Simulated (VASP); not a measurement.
# GaAs (F-43m) in VASP: notebook

One crystal, GaAs, is run at these levels: LDA (VWN5); tasks: xc static.

Program: VASP 6.6.1. These are calculated values, not measurements. Logs are shortened: lines on timing, memory, paths and dates and some standing lists are left out, and cuts for length are marked.

### Step 1. The undisturbed crystal

The structure is cubic, space group F-43m (No. 216). The conventional cell has a = 5.654 Å, b = 5.654 Å, c = 5.654 Å, α = 90.00°, β = 90.00°, γ = 90.00°. As (site symmetry -43m) is surrounded by 4 Ga at 2.45 Å. Around Ga (site symmetry -43m) lie 4 As at 2.45 Å.

### Step 2. Xc static, LDA (VWN5) (PREC and ADDGRID = Low; last atom moved by 0.05 Å along a1+a2+a3)

File POSCAR.step1:

```
GaAs
1.0
    0.0000000000      2.8548404342      2.8548404342
    2.8548404342      0.0000000000      2.8548404342
    2.8548404342      2.8548404342      0.0000000000
As Ga
1 1
Direct
    0.7500000000      0.7500000000      0.7500000000
    0.0000000000      0.0000000000      0.0000000000
```

File POSCAR.step2:

```
GaAs
1.0
    0.0000000000      2.8268500000      2.8268500000
    2.8268500000      0.0000000000      2.8268500000
    2.8268500000      2.8268500000      0.0000000000
As Ga
1 1
Direct
    0.7500000000      0.7500000000      0.7500000000
    0.0051059500      0.0051059500      0.0051059500
```

File INCAR:

```
SYSTEM = GaAs
PREC = Low
ENCUT = 520
EDIFF = 1E-7
ISMEAR = 0
SIGMA = 0.02
LREAL = .False.
LASPH = .True.
GGA_COMPAT = .False.
ALGO = Normal
NELM = 150
ISIF = 2
LWAVE = .False.
LCHARG = .False.
GGA = VW
NBANDS = 16
KPAR = 2
```

File KPOINTS:

```
Automatic mesh
0
Gamma
  7 7 7
  0 0 0
```

Potentials or basis: VASP PAW LDA potentials, release 64 (As, Ga_d).

On the command line:

```console
cat potpaw_LDA.64/As/POTCAR potpaw_LDA.64/Ga_d/POTCAR > POTCAR
cp POSCAR.step1 POSCAR
mpirun -np 2 vasp_std > vasp.out
rm WAVECAR CHG
cp POSCAR.step2 POSCAR
mpirun -np 2 vasp_std > vasp.out
```

OUTCAR:

```text
SYSTEM = GaAs
   PREC = Low
   ENCUT = 520
   EDIFF = 1E-7
   ISMEAR = 0
   LREAL = .False.
   LASPH = .True.
   NELM = 150
   ISIF = 2
   GGA = VW

 Found     44 irreducible k-points:

 Following reciprocal coordinates:
            Coordinates               Weight
  0.000000  0.000000  0.000000      1.000000
  0.142857  0.000000  0.000000      6.000000
  0.142857  0.142857  0.142857      2.000000
  0.285714  0.000000  0.000000      6.000000
  0.285714  0.285714  0.285714      2.000000
  0.428571  0.000000  0.000000      6.000000
   k-points           NKPTS =     44   k-points in BZ     NKDIM =     44   number of bands    NBANDS=     16
   number of dos      NEDOS =    301   number of ions     NIONS =      2
   total plane-waves  NPLWV =  13824
   dimension x,y,z NGX =    24 NGY =   24 NGZ =   24
   dimension x,y,z NGXF=    24 NGYF=   24 NGZF=   24
   ions per type =               1   1
   NGX,Y,Z   is equivalent  to a cutoff of   9.98,  9.98,  9.98 a.u.
   NGXF,Y,Z  is equivalent  to a cutoff of   9.98,  9.98,  9.98 a.u.
 SYSTEM =  GaAs
   PREC   = low       normal or accurate (medium, high low for compatibility)
   ISTART =      0    job   : 0-new  1-cont  2-samecut
   ICHARG =      2    charge: 1-file 2-atom 10-const
   ISPIN  =      1    spin polarized calculation?
   LNONCOLLINEAR =      F non collinear calculations
   LSORBIT =      F    spin-orbit coupling
   LASPH  =      T    aspherical Exc in radial PAW
   ENCUT  =  520.0 eV  38.22 Ry    6.18 a.u.   7.43  7.43  7.43*2*pi/ulx,y,z
   NELM   =    150;   NELMIN=  2; NELMDL= -5     # of ELM steps
   EDIFF  = 0.1E-06   stopping-criterion for ELM
   LREAL  =      F    real-space projection
   EDIFFG = 0.1E-05   stopping-criterion for IOM
   NSW    =      0    number of steps for IOM
   IBRION =     -1    ionic relax: 0-MD 1-quasi-New 2-CG
   NFREE  =      0    steps in history (QN), initial steepest desc. (CG)
   ISIF   =      2    stress and relaxation
   ISYM   =      2    0-nonsym 1-usesym 2-fastsym
   POTIM  = 0.5000    time-step for ionic-motion
   TEBEG  =    0.0;   TEEND  =   0.0 temperature during run

   SCALEE = 1.0000    scale energy and forces
   PSTRESS=    0.0 pullay stress
   NELECT =      18.0000    total number of electrons
   NUPDOWN=      -1.0000    fix difference up-down
   EMIN   =  10.00;   EMAX   =-10.00  energy-range for DOS
   EFERMI =   0.00;   METHOD = LEGACY
   ISMEAR =     0;   SIGMA  =   0.02  broadening in eV -4-tet -1-fermi 0-gaus
   EFERMI_NEDOS =   21; number of points for ismear=-14 and -15
   IALGO  =     38    algorithm
   IMIX   =      4    mixing-type and parameters
     AMIX     =   0.40;   BMIX     =  1.00
     AMIX_MAG =   1.60;   BMIX_MAG =  1.00
  volume/ion in A,a.u.               =      22.59       152.44
  Fermi-wavevector in a.u.,A,eV,Ry     =   1.204628  2.276417 19.743799  1.451128
  Thomas-Fermi vector in A             =   2.340347
   LORBIT       =      0    0 simple, 1 ext, 2 COOP (PROOUT), +10 PAW based schemes
   GGA     = VW    functional components
   LHFCALC =     F    Hartree Fock is set to
   AEXX    =    0.0000 exact exchange contribution
   IVDW    =     0    specifies the selected vdW correction
   LEPSILON=     F    determine dielectric tensor
   LRPA    =     F    only Hartree local field effects (RPA)

   CSHIFT  =0.1000    complex shift for real part using Kramers Kronig

   OMEGAMAX=  -1.0    maximum frequency
 non-spin polarized calculation
 Gauss-broadening in eV      SIGMA  =   0.02
  energy-cutoff  :      520.00
  volume of cell :       45.18
 maximum number of plane-waves:      1243
   NGX = 15   NGY = 15   NGZ = 15

 number of electron      17.9999908 magnetization

 Free energy of the ion-electron system (eV)
  ---------------------------------------------------
  ext. energy  EPLUGINS =         0.00000000
  ---------------------------------------------------
  free energy    TOTEN  =        -9.51614708 eV

  energy without entropy =       -9.51614707  energy(sigma->0) =       -9.51614707

 E-fermi :   4.0185     XC(G=0):  -9.9043

 val. band max:        3.9612366952   @ k =   0.0000   0.0000   0.0000
 cond. band min:       4.0758510074   @ k =   0.0000   0.0000   0.0000
 fundamental gap:      0.1146143122
 Fermi energy:         4.0185435334

 k-point     1 :       0.0000    0.0000    0.0000
  band No.  band energies     occupation
      1     -11.1638      2.00000
      2     -11.1638      2.00000
      3     -11.1562      2.00000
      4     -11.0829      2.00000
      5     -11.0829      2.00000
      6      -8.9917      2.00000
[... 8 lines left out ...]
     15      13.9714      0.00000
     16      13.9714      0.00000

 k-point     2 :       0.1429    0.0000    0.0000
  band No.  band energies     occupation
      1     -11.1803      2.00000
      2     -11.1589      2.00000
      3     -11.1513      2.00000
      4     -11.0832      2.00000
      5     -11.0831      2.00000
      6      -8.7549      2.00000
[... 8 lines left out ...]
     15      12.9317      0.00000
     16      12.9425      0.00000

 k-point     3 :       0.1429    0.1429    0.1429
  band No.  band energies     occupation
      1     -11.1732      2.00000
      2     -11.1598      2.00000
      3     -11.1598      2.00000
      4     -11.0830      2.00000
      5     -11.0830      2.00000
      6      -8.7593      2.00000
[... 8 lines left out ...]
     15      12.9959      0.00000
     16      12.9959      0.00000

 k-point     4 :       0.2857    0.0000    0.0000
  band No.  band energies     occupation
      1     -11.2126      2.00000
      2     -11.1492      2.00000
      3     -11.1430      2.00000
      4     -11.0826      2.00000
      5     -11.0821      2.00000
      6      -8.1089      2.00000
[... 8 lines left out ...]
     15      12.9203      0.00000
     16      13.0246      0.00000

 k-point     5 :       0.2857    0.2857    0.2857
  band No.  band energies     occupation
      1     -11.2072      2.00000
      2     -11.1519      2.00000
      3     -11.1519      2.00000
      4     -11.0818      2.00000
      5     -11.0818      2.00000
      6      -8.1320      2.00000
[... 8 lines left out ...]
     15      13.0865      0.00000
     16      13.0865      0.00000

 k-point     6 :       0.4286    0.0000    0.0000
  band No.  band energies     occupation
      1     -11.2359      2.00000
      2     -11.1430      2.00000
      3     -11.1383      2.00000
      4     -11.0804      2.00000
      5     -11.0794      2.00000
      6      -7.3628      2.00000
[... 8 lines left out ...]
     15      14.6565      0.00000
     16      14.8087      0.00000

 [... further k-points ...]
[... 5 lines left out ...]
  --------------------------------------------------------------------------------------
  -------------------------------------------------------------------------------------
  Total       -0.4927734     -0.4927734     -0.4927734     -0.1790668     -0.1790668     -0.1790668
  in kB      -17.4750937    -17.4750937    -17.4750937     -6.3502011     -6.3502011     -6.3502011
  external PRESSURE =     -17.4750937 kB  Pullay stress =       0.0000000 kB

 VOLUME and BASIS-vectors are now :
 -----------------------------------------------------------------------------
  energy-cutoff  :      520.00
  volume of cell :       45.18
      direct lattice vectors                 reciprocal lattice vectors
     0.000000000  2.826850000  2.826850000    -0.176875321  0.176875321  0.176875321
     2.826850000  0.000000000  2.826850000     0.176875321 -0.176875321  0.176875321
     2.826850000  2.826850000  0.000000000     0.176875321  0.176875321 -0.176875321

 POSITION                                       TOTAL-FORCE (eV/Angst)
 -----------------------------------------------------------------------------------
      4.24027      4.24027      4.24027         0.237281      0.237281      0.237281
      0.02887      0.02887      0.02887        -0.237281     -0.237281     -0.237281
 -----------------------------------------------------------------------------------
    total drift:                                0.007654      0.007654      0.007646

  FREE ENERGIE OF THE ION-ELECTRON SYSTEM (eV)
  ---------------------------------------------------
  free  energy   TOTEN  =        -9.5161470836 eV

  energy  without entropy=       -9.5161470657  energy(sigma->0) =       -9.51614707
```

OSZICAR.step1:

```text
N       E                     dE             d eps       ncg     rms          rms(c)
DAV:   1     0.845850760107E+02    0.84585E+02   -0.89739E+03   664   0.152E+03
DAV:   2    -0.267568219910E+01   -0.87261E+02   -0.83305E+02   712   0.324E+02
DAV:   3    -0.961432704110E+01   -0.69386E+01   -0.69119E+01   800   0.682E+01
DAV:   4    -0.972289819217E+01   -0.10857E+00   -0.10856E+00   744   0.933E+00
DAV:   5    -0.972452710834E+01   -0.16289E-02   -0.16289E-02   832   0.103E+00    0.279E+00
DAV:   6    -0.954594071607E+01    0.17859E+00   -0.20835E-01   992   0.717E+00    0.161E+00
DAV:   7    -0.950735076101E+01    0.38590E-01   -0.60504E-02   784   0.164E+00    0.504E-01
DAV:   8    -0.950414913682E+01    0.32016E-02   -0.86261E-03   792   0.986E-01    0.954E-02
DAV:   9    -0.950413082835E+01    0.18308E-04   -0.68212E-04   800   0.335E-01    0.386E-02
DAV:  10    -0.950413760722E+01   -0.67789E-05   -0.37558E-05   960   0.578E-02    0.200E-02
DAV:  11    -0.950414280066E+01   -0.51934E-05   -0.67023E-06   744   0.394E-02    0.222E-03
DAV:  12    -0.950414268401E+01    0.11665E-06   -0.46515E-07   784   0.983E-03    0.172E-03
DAV:  13    -0.950414268660E+01   -0.25898E-08   -0.76628E-08   584   0.213E-03
   1 F= -.95041427E+01 E0= -.95041392E+01  d E =-.700913E-05
```

Run time: 8 s. Hardware: 2 MPI ranks of Intel Xeon 6975P-C (Granite Rapids), shared host; peak memory 0.12 GiB.

Results:

* Free energy: -9.5161 eV
* Pressure: -1.7 GPa
* Largest force: 0.411 eV/Å
* Band gap on the k mesh: 0.11 eV, direct

Forces on the atoms (eV/Å):
```
As   0.237  0.237  0.237
Ga  -0.237 -0.237 -0.237
```

Caveat: an odd mesh through Γ misses points on the zone boundary, where band edges often lie.

### Step 3. Xc static, LDA (VWN5) (PREC and ADDGRID = Normal; last atom moved by 0.05 Å along a1+a2+a3)

POSCAR.step1 is that of step 2.

POSCAR.step2 is that of step 2.

Changes to INCAR since step 2:

```diff
@@ -1,3 +1,3 @@
 SYSTEM = GaAs
-PREC = Low
+PREC = Normal
 ENCUT = 520
```

KPOINTS is that of step 2.

Potentials or basis: VASP PAW LDA potentials, release 64 (As, Ga_d).

On the command line:

```console
cat potpaw_LDA.64/As/POTCAR potpaw_LDA.64/Ga_d/POTCAR > POTCAR
cp POSCAR.step1 POSCAR
mpirun -np 2 vasp_std > vasp.out
rm WAVECAR CHG
cp POSCAR.step2 POSCAR
mpirun -np 2 vasp_std > vasp.out
```

OUTCAR:

```text
SYSTEM = GaAs
   PREC = Normal
   ENCUT = 520
   EDIFF = 1E-7
   ISMEAR = 0
   LREAL = .False.
   LASPH = .True.
   NELM = 150
   ISIF = 2
   GGA = VW

 Found     44 irreducible k-points:

 Following reciprocal coordinates:
            Coordinates               Weight
  0.000000  0.000000  0.000000      1.000000
  0.142857  0.000000  0.000000      6.000000
  0.142857  0.142857  0.142857      2.000000
  0.285714  0.000000  0.000000      6.000000
  0.285714  0.285714  0.285714      2.000000
  0.428571  0.000000  0.000000      6.000000
   k-points           NKPTS =     44   k-points in BZ     NKDIM =     44   number of bands    NBANDS=     16
   number of dos      NEDOS =    301   number of ions     NIONS =      2
   total plane-waves  NPLWV =  13824
   dimension x,y,z NGX =    24 NGY =   24 NGZ =   24
   dimension x,y,z NGXF=    48 NGYF=   48 NGZF=   48
   ions per type =               1   1
   NGX,Y,Z   is equivalent  to a cutoff of   9.98,  9.98,  9.98 a.u.
   NGXF,Y,Z  is equivalent  to a cutoff of  19.96, 19.96, 19.96 a.u.
 SYSTEM =  GaAs
   PREC   = normal    normal or accurate (medium, high low for compatibility)
   ISTART =      0    job   : 0-new  1-cont  2-samecut
   ICHARG =      2    charge: 1-file 2-atom 10-const
   ISPIN  =      1    spin polarized calculation?
[... 56 lines left out ...]
  free energy    TOTEN  =        -9.51598807 eV

  energy without entropy =       -9.51598805  energy(sigma->0) =       -9.51598806

 E-fermi :   4.0185     XC(G=0):  -9.9044

 val. band max:        3.9612013952   @ k =   0.0000   0.0000   0.0000
 cond. band min:       4.0758646489   @ k =   0.0000   0.0000   0.0000
 fundamental gap:      0.1146632537
 Fermi energy:         4.0185328920

 k-point     1 :       0.0000    0.0000    0.0000
  band No.  band energies     occupation
      1     -11.1638      2.00000
      2     -11.1638      2.00000
      3     -11.1562      2.00000
      4     -11.0829      2.00000
      5     -11.0829      2.00000
      6      -8.9917      2.00000
[... 91 lines left out ...]
      3     -11.1382      2.00000
      4     -11.0804      2.00000
      5     -11.0794      2.00000
      6      -7.3627      2.00000
[... 8 lines left out ...]
     15      14.6565      0.00000
     16      14.8086      0.00000

 [... further k-points ...]
[... 5 lines left out ...]
  --------------------------------------------------------------------------------------
  -------------------------------------------------------------------------------------
  Total       -0.5009369     -0.5009369     -0.5009369     -0.1716546     -0.1716546     -0.1716546
  in kB      -17.7645940    -17.7645940    -17.7645940     -6.0873408     -6.0873408     -6.0873408
  external PRESSURE =     -17.7645940 kB  Pullay stress =       0.0000000 kB

 VOLUME and BASIS-vectors are now :
 -----------------------------------------------------------------------------
  energy-cutoff  :      520.00
  volume of cell :       45.18
      direct lattice vectors                 reciprocal lattice vectors
     0.000000000  2.826850000  2.826850000    -0.176875321  0.176875321  0.176875321
     2.826850000  0.000000000  2.826850000     0.176875321 -0.176875321  0.176875321
     2.826850000  2.826850000  0.000000000     0.176875321  0.176875321 -0.176875321

 POSITION                                       TOTAL-FORCE (eV/Angst)
 -----------------------------------------------------------------------------------
      4.24027      4.24027      4.24027         0.241014      0.241014      0.241014
      0.02887      0.02887      0.02887        -0.241014     -0.241014     -0.241014
 -----------------------------------------------------------------------------------
    total drift:                               -0.000080     -0.000080     -0.000081

  FREE ENERGIE OF THE ION-ELECTRON SYSTEM (eV)
  ---------------------------------------------------
  free  energy   TOTEN  =        -9.5159880657 eV

  energy  without entropy=       -9.5159880479  energy(sigma->0) =       -9.51598806
```

OUTCAR.step1:

```text
SYSTEM = GaAs
   PREC = Normal
   ENCUT = 520
   EDIFF = 1E-7
   ISMEAR = 0
   LREAL = .False.
[... 232 lines left out ...]
      4.28226      4.28226      4.28226        -0.000000     -0.000000     -0.000000
      0.00000      0.00000      0.00000         0.000000      0.000000      0.000000
 -----------------------------------------------------------------------------------
    total drift:                               -0.000002     -0.000002     -0.000002

  FREE ENERGIE OF THE ION-ELECTRON SYSTEM (eV)
  ---------------------------------------------------
  free  energy   TOTEN  =        -9.5032870846 eV

  energy  without entropy=       -9.5032800788  energy(sigma->0) =       -9.50328358
```

OSZICAR.step1:

```text
N       E                     dE             d eps       ncg     rms          rms(c)
DAV:   1     0.845856853072E+02    0.84586E+02   -0.89739E+03   664   0.152E+03
DAV:   2    -0.267495188863E+01   -0.87261E+02   -0.83305E+02   712   0.324E+02
DAV:   3    -0.961357378425E+01   -0.69386E+01   -0.69119E+01   800   0.682E+01
DAV:   4    -0.972214372235E+01   -0.10857E+00   -0.10855E+00   744   0.933E+00
DAV:   5    -0.972377249344E+01   -0.16288E-02   -0.16287E-02   832   0.103E+00    0.279E+00
DAV:   6    -0.954509016297E+01    0.17868E+00   -0.20834E-01   992   0.717E+00    0.161E+00
DAV:   7    -0.950649522011E+01    0.38595E-01   -0.60507E-02   784   0.164E+00    0.504E-01
DAV:   8    -0.950329352833E+01    0.32017E-02   -0.86220E-03   792   0.986E-01    0.955E-02
DAV:   9    -0.950327525602E+01    0.18272E-04   -0.68259E-04   800   0.335E-01    0.386E-02
DAV:  10    -0.950328200505E+01   -0.67490E-05   -0.37539E-05   960   0.578E-02    0.200E-02
DAV:  11    -0.950328719909E+01   -0.51940E-05   -0.67051E-06   744   0.394E-02    0.222E-03
DAV:  12    -0.950328708173E+01    0.11736E-06   -0.46560E-07   784   0.983E-03    0.171E-03
DAV:  13    -0.950328708456E+01   -0.28294E-08   -0.76748E-08   576   0.213E-03
   1 F= -.95032871E+01 E0= -.95032836E+01  d E =-.700573E-05
```

It took 9.6 s on 2 MPI ranks of Intel Xeon 6975P-C (Granite Rapids), shared host; peak memory 0.14 GiB.

Results:

| Property | Result |
| --- | --- |
| Free energy | -9.5160 eV |
| Pressure | -1.8 GPa |
| Largest force | 0.417 eV/Å |
| Band gap on the k mesh | 0.11 eV, direct |

Forces on the atoms (eV/Å):
```
As   0.241  0.241  0.241
Ga  -0.241 -0.241 -0.241
```

Levels at points of the mesh, in eV from the valence-band top:
| k point | band 6 | band 7 | band 8 | band 9 | band 10 | band 11 | band 12 | band 13 |
| --- | --- | --- | --- | --- | --- | --- | --- | --- |
| (0.00, 0.00, 0.00) | -12.95 | -0.26 | -0.26 | 0.00 | 0.11 | 3.40 | 3.57 | 3.57 |

Caveat: an odd mesh through Γ misses points on the zone boundary, where band edges often lie.

(Part 1 of 2 ends here.)
